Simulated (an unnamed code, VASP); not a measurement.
**P2W (Cmc2_1): VASP beside the unnamed code**

Wanted: the spread between two codes on one cell, functional and k mesh. The cell is taken from a series of runs on this material, whose earlier steps may have relaxed, scaled, displaced or heated it; both programs get it as it stands.

Program: the unnamed code. Level of theory: plane waves, with VASP 6.6.1 beside it; PBE. Results are calculated unless marked as measured.

## (1) The structure

The structure is orthorhombic, space group Cmc2_1 (No. 36). The conventional cell has a = 3.185 Å, b = 11.171 Å, c = 4.984 Å, α = 90.00°, β = 90.00°, γ = 90.00°. Nearest to P lie 1 P at 2.15 Å and 4 W at 2.49 to 2.50 Å. Nearest to P lie 1 P at 2.15 Å and 3 W at 2.49 to 2.50 Å. W has 7 P at 2.49 to 2.50 Å nearest. Farther neighbours are not listed.

Coordinates:

```cif
data_structure
_symmetry_space_group_name_H-M 'Cmc2_1'
_symmetry_Int_Tables_number 36
_cell_length_a 3.1855
_cell_length_b 11.1711
_cell_length_c 4.9837
_cell_angle_alpha 90.000
_cell_angle_beta 90.000
_cell_angle_gamma 90.000
_cell_volume 177.35
loop_
_atom_site_label
_atom_site_type_symbol
_atom_site_symmetry_multiplicity
_atom_site_Wyckoff_symbol
_atom_site_fract_x
_atom_site_fract_y
_atom_site_fract_z
_atom_site_occupancy
P1 P 4 a 0.00000 0.93064 0.38271 1
P2 P 4 a 0.50000 0.70046 0.19933 1
W1 W 4 a 0.00000 0.59352 0.50096 1
```

## (2) VASP: relaxation of cell and atoms, PBE

The relaxed volume is the usual yardstick between codes: in a stiff, nearly cubic crystal its relative difference is about their pressure difference at one cell divided by the bulk modulus.

Lines of VASP's logs that name or quote its potential files are left out.

Contents of INCAR:

```
SYSTEM = P2W
PREC = Accurate
ENCUT = 600
EDIFF = 1E-07
NELM = 120
ISMEAR = -1
SIGMA = 0.05
LREAL = .FALSE.
ALGO = Normal
GGA = PE
NBANDS = 22
LASPH = .TRUE.
LORBIT = 11
LWAVE = .FALSE.
LCHARG = .FALSE.
ISIF = 3
IBRION = 2
NSW = 80
EDIFFG = -0.005
GGA_COMPAT = .FALSE.
NELMIN = 4
KPAR = 2
```

Contents of POSCAR:

```
P2W
1.0
    1.5927330000     -5.5855550000      0.0000000000
    1.5927330000      5.5855550000      0.0000000000
    0.0000000000      0.0000000000      4.9837400000
P W
4 2
Direct
    0.0693606992      0.9306393008      0.3827129826
    0.9306393008      0.0693606992      0.8827129826
    0.7995384523      0.2004615477      0.1993292186
    0.2004615477      0.7995384523      0.6993292186
    0.4064830621      0.5935169379      0.5009589184
    0.5935169379      0.4064830621      0.0009589184
```

Contents of KPOINTS:

```
Automatic mesh
0
Gamma
13 13 8
0 0 0
```

The projector-augmented-wave data sets are P and W (PBE family, release 64).

On the command line:

```console
mpirun -np 2 vasp_std
```

Numbers of over 12 decimals in the logs are rounded to 6 here.

What it wrote:

```text
[banner, memory and clock lines left out]
running    2 mpi-ranks, on    1 nodes
 distrk:  each k-point on    1 cores,    2 groups
 distr:  one band on    1 cores,    1 groups

 POSCAR found type information on POSCAR P W
 POSCAR found :  2 types and       6 ions
 LDA part: xc-table for (Slater+PW92), standard interpolation
 POSCAR, INCAR and KPOINTS ok, starting setup
 FFT: planning ... GRIDC
 FFT: planning ... GRID_SOFT
 FFT: planning ... GRID
 WAVECAR not read
 entering main loop
       N       E                     dE             d eps       ncg     rms          rms(c)
DAV:   1     0.131446086496E+03    0.13145E+03   -0.15194E+04 10780   0.145E+03
DAV:   2    -0.392845227498E+02   -0.17073E+03   -0.16021E+03 13282   0.284E+02
DAV:   3    -0.516319633633E+02   -0.12347E+02   -0.11835E+02 15362   0.639E+01
DAV:   4    -0.519114698503E+02   -0.27951E+00   -0.27727E+00 14392   0.990E+00
DAV:   5    -0.519187320989E+02   -0.72622E-02   -0.72535E-02 14978   0.155E+00    0.355E+01
DAV:   6    -0.502158241982E+02    0.17029E+01   -0.85754E+00 16724   0.146E+01    0.141E+01
DAV:   8    -0.499260938632E+02    0.74829E-01   -0.21634E-01 15412   0.304E+00    0.671E-01
DAV:   9    -0.499251641980E+02    0.92967E-03   -0.16621E-02 14226   0.737E-01    0.462E-01
DAV:  10    -0.499251647066E+02   -0.50859E-06   -0.18156E-03 13900   0.255E-01    0.210E-01
DAV:  11    -0.499251516574E+02    0.13049E-04   -0.36002E-04 14870   0.113E-01    0.779E-02
DAV:  12    -0.499251591238E+02   -0.74664E-05   -0.64649E-05 13752   0.542E-02    0.195E-02
DAV:  13    -0.499251570971E+02    0.20267E-05   -0.64724E-06 14490   0.143E-02    0.793E-03
DAV:  14    -0.499251566704E+02    0.42672E-06   -0.20270E-06 14962   0.851E-03    0.273E-03
DAV:  15    -0.499251565297E+02    0.14069E-06   -0.11486E-07  9206   0.271E-03    0.848E-04
DAV:  16    -0.499251564833E+02    0.46388E-07   -0.46980E-08  8918   0.130E-03
   1 F= -.49925156E+02 E0= -.49920892E+02  d E =-.499252E+02
[... from here on, the cycles between the ionic steps are left out ...]
   2 F= -.49919465E+02 E0= -.49915131E+02  d E =0.569110E-02
   3 F= -.49931135E+02 E0= -.49926845E+02  d E =-.597852E-02
   4 F= -.49932606E+02 E0= -.49928340E+02  d E =-.147104E-02
   5 F= -.49932609E+02 E0= -.49928344E+02  d E =-.147367E-02
   6 F= -.49932993E+02 E0= -.49928691E+02  d E =-.384219E-03
   7 F= -.49933000E+02 E0= -.49928692E+02  d E =-.391584E-03
   8 F= -.49933042E+02 E0= -.49928723E+02  d E =-.422111E-04
   9 F= -.49933043E+02 E0= -.49928723E+02  d E =-.425557E-04
  10 F= -.49933045E+02 E0= -.49928722E+02  d E =-.218607E-05
 trial-energy change:   -0.000002  1 .order   -0.000005   -0.000021    0.000012
 step:   0.4952(harm=  0.5909)  dis= 0.00020  next Energy=   -49.933048 (dE=-0.534E-05)
 bond charge predicted
       N       E                     dE             d eps       ncg     rms          rms(c)
DAV:   1    -0.499330483326E+02   -0.32910E-05   -0.31192E-04 10792   0.944E-02    0.169E-02
DAV:   2    -0.499330478913E+02    0.44136E-06   -0.65130E-06 15272   0.150E-02    0.118E-02
DAV:   3    -0.499330480394E+02   -0.14809E-06   -0.14655E-06 13560   0.713E-03    0.209E-03
DAV:   4    -0.499330480457E+02   -0.62978E-08   -0.70774E-08  8924   0.185E-03
  11 F= -.49933048E+02 E0= -.49928726E+02  d E =-.522823E-05
 curvature:  -0.36 expect dE=-0.162E-05 dE for cont linesearch -0.163E-06
 trial: gam= 0.03158 g(F)=  0.158E-05 g(S)=  0.296E-05 ort = 0.371E-05 (trialstep = 0.846E+00)
 search vector abs. value=  0.480E-05
 reached required accuracy - stopping structural energy minimisation
```

Hardware: 2 MPI ranks of Intel Xeon Platinum 8375C at 2.90GHz (Ice Lake), shared host.

From OUTCAR (step 2):

```text
ion  position               nearest neighbor table
   1  0.069  0.931  0.383-   4 2.15   5 2.49   5 2.49   6 2.50   6 2.50   2 2.93   2 2.93
   2  0.931  0.069  0.883-   3 2.15   6 2.49   6 2.49   5 2.50   5 2.50   1 2.93   1 2.93
   3  0.800  0.200  0.199-   2 2.15   5 2.49   5 2.49   6 2.50
   4  0.200  0.800  0.699-   1 2.15   6 2.49   6 2.49   5 2.50
   5  0.406  0.594  0.501-   1 2.49   1 2.49   3 2.49   3 2.49   2 2.50   2 2.50   4 2.50   6 3.25
                             6 3.25
   6  0.594  0.406  0.001-   2 2.49   2 2.49   4 2.49   4 2.49   1 2.50   1 2.50   3 2.50   5 3.25
                             5 3.25

  LATTYP: Found a base centered orthorhombic cell.
 ALAT       =     3.1854660000
 B/A-ratio  =     3.5068997754
 C/A-ratio  =     1.5645246253

 Subroutine GETGRP returns: Found  4 space group operations
 (whereof  2 operations were pure point group operations)

The static configuration has the point symmetry C_1h.
 The point group associated with its full space group is C_2v.

 Found    245 irreducible k-points:

   k-points           NKPTS =    245   k-points in BZ     NKDIM =    245   number of bands    NBANDS=     22

   dimension x,y,z NGX =    48 NGY =   48 NGZ =   40
   dimension x,y,z NGXF=    96 NGYF=   96 NGZF=   80

   ENCUT  =  600.0 eV  44.10 Ry    6.64 a.u.  11.60 11.60  9.95*2*pi/ulx,y,z

   NELECT =      32.0000    total number of electrons

 k-points in reciprocal lattice and weights: Automatic mesh
   0.00000000  0.00000000  0.00000000       0.001
   0.07692308  0.00000000  0.00000000       0.003
   0.15384615  0.00000000  0.00000000       0.003
   0.23076923  0.00000000  0.00000000       0.003
   0.30769231  0.00000000  0.00000000       0.003
   0.38461538 -0.00000000  0.00000000       0.003
   0.46153846  0.00000000  0.00000000       0.003
   0.07692308  0.07692308  0.00000000       0.001
   0.15384615  0.07692308  0.00000000       0.003
[...]
0.46153846  0.46153846  0.50000000       0.001
  -0.46153846  0.46153846  0.50000000       0.001

 average (electrostatic) potential at core
       1 -80.3691       2 -80.3691       3 -80.0664       4 -80.0664       5 -36.7319
       6 -36.7319

 E-fermi :   9.0728

 k-point     1 :       0.0000    0.0000    0.0000
  band No.  band energies     occupation
    ...
     12       6.5200      2.00000
     13       6.9069      2.00000
     14       7.5118      2.00000
     15       7.8808      2.00000
     16       8.1121      2.00000
     17       9.3146      0.01574
     18      10.3268      0.00000
     19      10.3418      0.00000
     20      10.9958      0.00000
     21      11.7999      0.00000
    ...

 k-point     2 :       0.0769    0.0000    0.0000
  band No.  band energies     occupation
    ...
     12       6.5657      2.00000
     13       6.8322      2.00000
     14       7.4879      2.00000
     15       7.9769      2.00000
     16       8.2683      2.00000
     17       9.5685      0.00010
     18      10.1678      0.00000
     19      10.5652      0.00000
     20      11.0577      0.00000
     21      11.7303      0.00000
    ...

 k-point     3 :       0.1538    0.0000    0.0000
  band No.  band energies     occupation
    ...
     12       6.3881      2.00000
     13       6.6592      2.00000
     14       7.2506      2.00000
     15       8.1353      2.00000
     16       8.6283      1.99972
     17       9.8293      0.00000
     18       9.9687      0.00000
     19      11.0048      0.00000
     20      11.1335      0.00000
     21      11.8246      0.00000
    ...

  Total        0.0035610     -0.0182282      0.0048091      0.0000000      0.0000000      0.0000000
  in kB        0.0640323     -0.3277713      0.0864750      0.0000000      0.0000000      0.0000000
  external PRESSURE =      -0.0590880 kB  Pullay stress =       0.0000000 kB

  energy-cutoff  :      600.00
  volume of cell :       89.10
      direct lattice vectors                 reciprocal lattice vectors
     1.590265899 -5.604728215  0.000000000     0.314412829 -0.089210392  0.000000000
     1.590265899  5.604728215  0.000000000     0.314412829  0.089210392  0.000000000
     0.000000000  0.000000000  4.998366202     0.000000000  0.000000000  0.200065373

 POSITION                                       TOTAL-FORCE (eV/Angst)
 -----------------------------------------------------------------------------------
      1.59027      4.82319      1.91450         0.000000     -0.001342     -0.001095
      1.59027     -4.82319      4.41368         0.000000      0.001342     -0.001095
      1.59027     -3.34226      0.99874         0.000000     -0.000389      0.002876
      1.59027      3.34226      3.49792         0.000000      0.000389      0.002876
      1.59027      1.04626      2.50000         0.000000     -0.001335     -0.001781
      1.59027     -1.04626      0.00082         0.000000      0.001335     -0.001781
 -----------------------------------------------------------------------------------
    total drift:                               -0.000000     -0.000000      0.000016

  FREE ENERGIE OF THE ION-ELECTRON SYSTEM (eV)
  ---------------------------------------------------
  free  energy   TOTEN  =       -49.9330480457 eV

  energy  without entropy=      -49.9244045514  energy(sigma->0) =      -49.92872630

 reached required accuracy - stopping structural energy minimisation

 total charge
# of ion       s       p       d       tot
------------------------------------------
    1        1.024   1.462   0.000   2.486
    2        1.024   1.462   0.000   2.486
    3        1.034   1.452   0.000   2.486
    4        1.034   1.452   0.000   2.486
    5        0.554   0.659   4.363   5.575
    6        0.554   0.659   4.363   5.575
--------------------------------------------------
tot          5.223   7.147   8.725  21.095

[... 3 further parts left out ...]
```

The run keeps the 4 symmetry operations of its start, so it cannot find a distortion of lower symmetry.

## (3) the unnamed code: relaxation of cell and atoms, PBE

The unnamed code runs on its default PAW (the set named soft_2) files.

The same cell, functional, mesh and smearing now go to the unnamed code.

Contents of input.yaml:

```yaml
crystal:
  lattice:
    - [1.5927329, -5.5855551, 0.0]
    - [1.5927329, 5.5855551, 0.0]
    - [0.0, 0.0, 4.9837402]
  atoms:
    - { symbol: P, position: [0.06936073, 0.93063927, 0.38271291] }
    - { symbol: P, position: [0.93063927, 0.06936073, 0.88271291] }
    - { symbol: P, position: [0.79953842, 0.20046158, 0.19932921] }
    - { symbol: P, position: [0.20046158, 0.79953842, 0.69932921] }
    - { symbol: W, position: [0.40648309, 0.59351691, 0.50095889] }
    - { symbol: W, position: [0.59351691, 0.40648309, 0.00095889] }
basis:
  ecutwfc: 420
  xc_grid: 2
hamiltonian:
  xc: pbe
kpoints:
  mp_grid: { grid: [13, 13, 8] }
scf:
  occupations: { method: fermi_dirac, width: 0.05 }
  max_iter: 150
output:
  forces: true
  stress: true
relax:
  f_tol: 0.01
  max_steps: 60
  cell: {}
checkpoint:
  write: "../pbe.run"
  compress: false
  write_wavefunctions: false
  write_every: 100000
```

On the command line:

```console
dft run input.yaml --threads 1 --pin off --max-ram 2355MiB --backend cpu --events-out ev --progress --plain --runs-dir out
```

What it wrote:

```text
Engine: dft, x86_64-unknown-linux-gnu
Pseudopotentials: kind: paw
Pseudopotential: P, paw, valence charge 5, recommended cutoff 420 eV (normal), P.paw
Pseudopotential: W, paw, valence charge 14, recommended cutoff 420 eV (normal), W.paw
Functional definition: PBE
  parameter kappa = 0.804
  parameter beta = 0.066725
  exchange = pbe_x(kappa = kappa, mu = beta*pi^2/3)
  correlation = pbe_c(beta = beta)
Crystal: 6 atoms, lattice volume = 88.674 Å³
Basis set: ecut = 420 eV, 1743 PW (Γ), exchange–correlation on 80×80×72 points (8 copies of the dense FFT grid, shifted against one another)
Bands: 30, of which v1, the nominal top of the filled ones, is band 24 counted from 1 (23 counted from 0)
Symmetry: 4 space group operations
Space group: Cmc21 (ITA 36), of the structure as read, at distance tolerance 4.5e-5 Å
k-points: 245 of 1352 (time reversal used)
Non-local potential: P, projectors of the file, l = 0: 2, l = 1: 2, l = 2: 2
Non-local potential: W, projectors of the file, l = 0: 3, l = 1: 2, l = 2: 2, l = 3: 1
PAW form: soft (Blöchl's): semilocal exchange-correlation on the pseudo side does not see the compensation charge
PAW one-centre angular grid: P, 110 points (default); XC on 64 Gauss nodes
PAW one-centre angular grid: W, 590 points (default); XC on 64 Gauss nodes
Initial density: superposition of atomic densities (neutral atoms: chi_scale 0, normalization atom), corrected by the library's trained network
Initial wavefunctions: pseudopotential atomic-orbital guess
Functional: x = pbe(κ = 0.804, μ = 0.219515), c = pbe(β = 0.066725)
SCF iter   1: F=—  HF=-23794.774053 eV  |F-HF|=—  |Δ(HF+E_count)|=         —  Δρ=6.70e-3  dr2=2.96e-2  ethr=1.77e-3  ⟨swp⟩=6.4  Hψ=36623  notcnv=0
preconditioner: auto → Kerker (q_TF=auto, 2.463 Å⁻¹)  [metal: Δε(μ)=0.003 eV  Ē_g=7.948 eV  σ=0.050 eV  W_gap=0.01  n_scr=22 (ndim 8)  ℏωp=22.3 eV  f_vac=0.000  D(μ)=1.05/eV (n_scr^D=4)]
SCF iter   2: F=—  HF=-23794.772735 eV  |F-HF|=—  |Δ(HF+E_count)|=   1.32e-3  Δρ=3.50e-3  dr2=6.39e-3  ethr=6.16e-5  ⟨swp⟩=1.9  Hψ=9926  notcnv=0  defer=15
SCF iter   3: F=—  HF=-23794.773373 eV  |F-HF|=—  |Δ(HF+E_count)|=   6.37e-4  Δρ=9.07e-4  dr2=5.96e-4  ethr=1.33e-5  ⟨swp⟩=2.5  Hψ=11250  notcnv=0  defer=15
SCF iter   4: F=—  HF=-23794.773378 eV  |F-HF|=—  |Δ(HF+E_count)|=   5.22e-6  Δρ=1.71e-4  dr2=2.72e-5  ethr=1.24e-6  ⟨swp⟩=2.2  Hψ=10276  notcnv=0  defer=15
SCF iter   5: F=—  HF=-23794.773374 eV  |F-HF|=—  |Δ(HF+E_count)|=   3.44e-6  Δρ=3.95e-5  dr2=1.47e-6  ethr=5.66e-8  ⟨swp⟩=2.5  Hψ=11558  notcnv=0  defer=15
SCF iter   6: F=-23794.773374 eV  HF=-23794.773374 eV  |F-HF|=2.04e-10  |Δ(HF+E_count)|=   1.40e-7  Δρ=7.62e-6  dr2=5.77e-8  ethr=2.08e-10  ⟨swp⟩=3.8  Hψ=30521  notcnv=0
SCF 1 converged in 6 iterations: F = -23794.773374 eV  dr2 = 5.77e-8
  greatest PAW one-centre occupation: 1.000 electrons in one spin orbital (limit 2), on the W atom at site 5 (counted from 0), in its partial waves of l = 0
relax step   1: F+E_penalty+E_count = -23794.77337446 eV  Δ(F+E_penalty+E_count) = +0.000e0 eV  max|allowed force component| = 3.007e-1 eV/Å  Δτ_max = 0.0000 Å  P = +2.175 GPa  Ω = 88.674 Å³  (6 SCF iters, dr2 threshold 1.00e-7 eV, accepted)
[...]
relax step   2: F+E_penalty+E_count = -23794.77766669 eV  Δ(F+E_penalty+E_count) = -4.292e-3 eV  max|allowed force component| = 2.119e-1 eV/Å  Δτ_max = 0.0241 Å  P = -0.371 GPa  Ω = 89.374 Å³  energy of the carried Pulay correction = -2.000e-4 eV  (5 SCF iters, dr2 threshold 6.00e-7 eV, accepted)
[...]
relax step   3: F+E_penalty+E_count = -23794.78383498 eV  Δ(F+E_penalty+E_count) = -6.168e-3 eV  max|allowed force component| = 5.369e-2 eV/Å  Δτ_max = 0.0132 Å  P = -0.051 GPa  Ω = 89.439 Å³  energy of the carried Pulay correction = -2.186e-4 eV  (5 SCF iters, dr2 threshold 6.00e-7 eV, accepted)
[...]
relax step   4: F+E_penalty+E_count = -23794.78411467 eV  Δ(F+E_penalty+E_count) = -2.797e-4 eV  max|allowed force component| = 1.092e-2 eV/Å  Δτ_max = 0.0033 Å  P = +0.028 GPa  Ω = 89.415 Å³  energy of the carried Pulay correction = -2.117e-4 eV  (4 SCF iters, dr2 threshold 1.80e-7 eV, accepted)
[...]
relax step   5: F+E_penalty+E_count = -23794.78420618 eV  Δ(F+E_penalty+E_count) = -9.151e-5 eV  max|allowed force component| = 3.512e-3 eV/Å  Δτ_max = 0.0010 Å  P = +0.016 GPa  Ω = 89.410 Å³  energy of the carried Pulay correction = -2.102e-4 eV  (4 SCF iters, dr2 threshold 1.13e-7 eV, accepted)
[...]
relax step   6: F+E_penalty+E_count = -23794.78441838 eV  Δ(F+E_penalty+E_count) = -2.122e-4 eV  max|allowed force component| = 3.527e-3 eV/Å  Δτ_max = 0.0000 Å  P = +0.018 GPa  Ω = 89.410 Å³  stress off target by 2.60e-2 GPa  SCF on the basis re-selected at this cell (its energy is not comparable with the rows above)  (5 SCF iters)
basis re-selected at this cell: Δ(F+E_penalty+E_count) = -2.122e-4 eV, ΔP = +0.002 GPa vs the last step (what re-selecting the basis moved, of the pressure what is left beyond the Pulay correction that the steps carried, after the strain that the cell walked since its last selection, with what the two solves' SCF thresholds leave and, on support functions, any second-order correction that the steps lacked; it is no m [...]
SCF converged after 5 iterations
Free energy (F): -23794.784418 eV
Harris-Foulkes:  -23794.784418 eV  (|F-HF|=3.64e-12)
Internal energy: -23794.775703 eV  (E = F + TS)
E sigma→0 (E₀):  -23794.780061 eV
Entropy (-TS):   -0.008716 eV (-1.453 meV/atom)
Fermi energy:    15.189387 eV
--- Per-component energies (eV) ---
  E_band       = -211.437773
  E_kinetic    = 1194.642256
  E_local      = -2131.964119  (includes V_loc(G=0)·N_el)
  E_nonlocal   = 134.721960
  E_hartree    = 800.323954
  E_xc         = -785.441889
  E_vxc        = -728.368991  (∫ρ·V_xc dr)
  E_paw        = -19402.809637  (= ΣΔE_a)
  E_vpaw       = -281.116739  (= ΣTr[D̂ρ^β])
  E_aug_tail   = -0.000096  (compensation charges beyond the density's cutoff)
  E_ewald      = -3604.248131
  E_smearing   = -0.008716  (= −TS)
  E_closure    = -0.000000  (closes the sum)
  Σ components = -23794.784418   (vs F -23794.784418, Δ=0.00e0)
--- Forces (eV/Å), atoms counted from 1 ---
  atom   1  P     -0.00000000    -0.00157393     0.00033196
  atom   2  P     -0.00000000     0.00157393     0.00033196
  atom   3  P     -0.00000000    -0.00230190    -0.00352708
  atom   4  P      0.00000000     0.00230190    -0.00352708
  atom   5  W     -0.00000000     0.00051614     0.00319497
  atom   6  W     -0.00000000    -0.00051614     0.00319497
  max |Σ_I F_I| component: 2.92e-7 eV/Å
--- Stress (GPa, compression-positive) ---
        0.008775       0.000000      -0.000000
        0.000000       0.026042       0.000000
       -0.000000       0.000000       0.018693
  P = ⅓ Tr σ = 0.0178 GPa (0.178 kbar)
--- Relaxed structure (5 steps of the walk, 5 accepted, 1 SCFs on fresh bases) ---
  F+E_penalty+E_count = -23794.78441838 eV   max|allowed force component| = 3.527e-3 eV/Å   (the final SCF, on the basis selected at the relaxed cell)
  cell:  # Å, volume = 89.4099 Å³
    - [1.593277, -5.607790, -3.804986742341636e-19]
    - [1.593277, 5.607790, -3.804986742341643e-19]
    - [-1.1905992139846604e-18, 0, 5.003487]
  atoms:
    - { symbol: P, position: [0.069636, 0.930364, 0.382827] }
    - { symbol: P, position: [0.930364, 0.069636, 0.882827] }
    - { symbol: P, position: [0.798169, 0.201831, 0.200073] }
    - { symbol: P, position: [0.201831, 0.798169, 0.700073] }
    - { symbol: W, position: [0.406681, 0.593319, 0.500101] }
    - { symbol: W, position: [0.593319, 0.406681, 0.000101] }
```

Run time: 88 s. Hardware: 1 thread of AMD EPYC 9R45 (Zen 5), shared host; peak memory 0.81 GiB.

The column dr2 measures how far the density is from self-consistency, as an energy; F and HF (Harris–Foulkes) agree once it is small.

## (4) Differences

Known differences besides the potentials themselves: the data sets hold 48 valence electrons in the unnamed code (on its default PAW (the set named soft_2) files) and 32 in VASP; the cutoff is 420 eV in the unnamed code and 600 eV in VASP; the unnamed code adds a Pulay correction to the stress that steers its cell, VASP none. Total energies have different zeros and are not compared.

Both answers:

```csv
quantity,unnamed code,VASP,difference
volume (Å³),89.41,89.10,+0.35 %
"edge a after relaxation, in the typed setting (Å)",5.830,5.826,+0.06 %
"edge c after relaxation, in the typed setting (Å)",5.003,4.998,+0.10 %
```

## (5) Outcome

```json
{
  "difference in volume (relaxation of cell and atoms, PBE)": "0.35 %"
}
```

What this shows: The difference in volume is 0.35 % (relaxation of cell and atoms, PBE), within the 1.2 % picked in this series as the mark of a large difference, as far as the stopping tolerances let one tell. The data sets hold unlike numbers of valence electrons (48 in the unnamed code and 32 in VASP), so part of the differences may come from the potentials. How closely two codes agree says nothing of how well the functional describes the real material.

[Lines on the potential files, build, host, timing and source positions are cut from VASP's logs without a mark.]

[Logs are printed without paths, hosts, clocks, repeated set-up lines and the standing remarks that a program may print on its own settings, such as how far it seeks lower states.]

[Hosts, paths, dates, database ids (printed as entryN), source tags and the programs' standing remarks are cut or masked in the printed files.]

[VASP runs that did not converge can be left out without a line of their own.]
